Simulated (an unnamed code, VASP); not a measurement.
## YbB2 in VASP and in the unnamed code

Contents of INCAR:

```
SYSTEM = YbB2
PREC = Accurate
ENCUT = 520
EDIFF = 1E-7
ISMEAR = -1
SIGMA = 0.05
LREAL = .FALSE.
LASPH = .TRUE.
NELM = 100
ALGO = Normal
ISIF = 2
LWAVE = .FALSE.
LCHARG = .FALSE.
ISPIN = 2
MAGMOM = 1 0 0
LORBIT = 11
LMAXMIX = 6
GGA = PE
NBANDS = 26
```

File KPOINTS:

```
regular mesh
0
G
  9 9 7
  0 0 0
```

File POSCAR:

```
YbB2
1.0
    3.3140475567      0.0000000000      0.0000000000
   -1.6570237784      2.8700493734      0.0000000000
    0.0000000000      0.0000000000      3.8046852469
Yb B
1 2
Direct
    0.0000000000      0.0000000000      0.0000000000
    0.6666666667      0.3333333333      0.5000000000
    0.3333333333      0.6666666667      0.5000000000
```

Contents of input.yaml:

```yaml
crystal:
  lattice:
    - [3.3140475567, 0.0, 0.0]
    - [-1.6570237784, 2.8700493734, 0.0]
    - [0.0, 0.0, 3.8046852469]
  atoms:
    - { symbol: Yb, position: [0.0, 0.0, 0.0], spin: 1.0 }
    - { symbol: B, position: [0.6666666667, 0.3333333333, 0.5] }
    - { symbol: B, position: [0.3333333333, 0.6666666667, 0.5] }
hamiltonian:
  xc: pbe
  pseudopotentials: { kind: paw }
magnetization:
  spin_polarized: true
kpoints:
  mp_grid: { grid: [9, 9, 7] }
scf:
  occupations: { method: fermi_dirac, width: 0.05 }
output:
  forces: true
  stress: true
  eigenvalues: true
```

Change from the starting cell: volume scaled by 1.06.

Alike in both runs: task single point; functional PBE; k mesh 9 × 9 × 7; occupations fermi-dirac, width 0.05 eV; collinear spin, ferromagnetic start.

```csv
,VASP,unnamed code
version,VASP 6.6.1,unnamed code
potentials or method,"VASP PAW PBE potentials, release 64 (Yb, B)",unnamed-code PAW
plane-wave cutoff (eV),520,420
valence electrons in the cell,30,30
```

|  | VASP | unnamed code | unnamed code less VASP |
| --- | --- | --- | --- |
| gap on the k mesh at the Fermi level (eV) | none | none | - |
| pressure (GPa) | -5.6 | -5.8 | -0.27 |
| largest component of the traceless stress (GPa) | 5.81 | 5.76 | -0.054 |
| net moment per atom (μB) | 0.02 | 0.02 | +0.003 |
| size of the moment on the site where the two differ most (μB) | 0.05 | 0.06 | +0.009 |

Site moments also hang on the region over which each program counts them. A gap of «none» marks a metal or a gap that the smearing closes. With one functional, cell and mesh, what is left measures potentials, basis and numerics.

Caveats: spin-orbit coupling is left out, which moves the levels of the heavy elements; without U or exact exchange the f levels are misplaced, which can close gaps and shift moments and volumes; the starting moments weren't kept (unnamed code). The state reached can hang on the start; a lower one may exist.

How long it took:

|  | VASP | unnamed code |
| --- | --- | --- |
| wall time | not given | 8.8 s |
| run on | 1 core | 2 threads |
| processor | Intel Xeon Platinum 8375C (Ice Lake) | Intel Xeon at 2.7 GHz |
| launch command | `mpirun -np 1 vasp_std > vasp.out` | `dft run input.yaml --threads 2 --pin off --max-ram 5120MiB --backend cpu --events-out ev --progress --plain --runs-dir out` |

Each run was timed once on a host shared with other jobs, which can slow it. A run may also have computed things that aren't shown. The unnamed code was a development build.
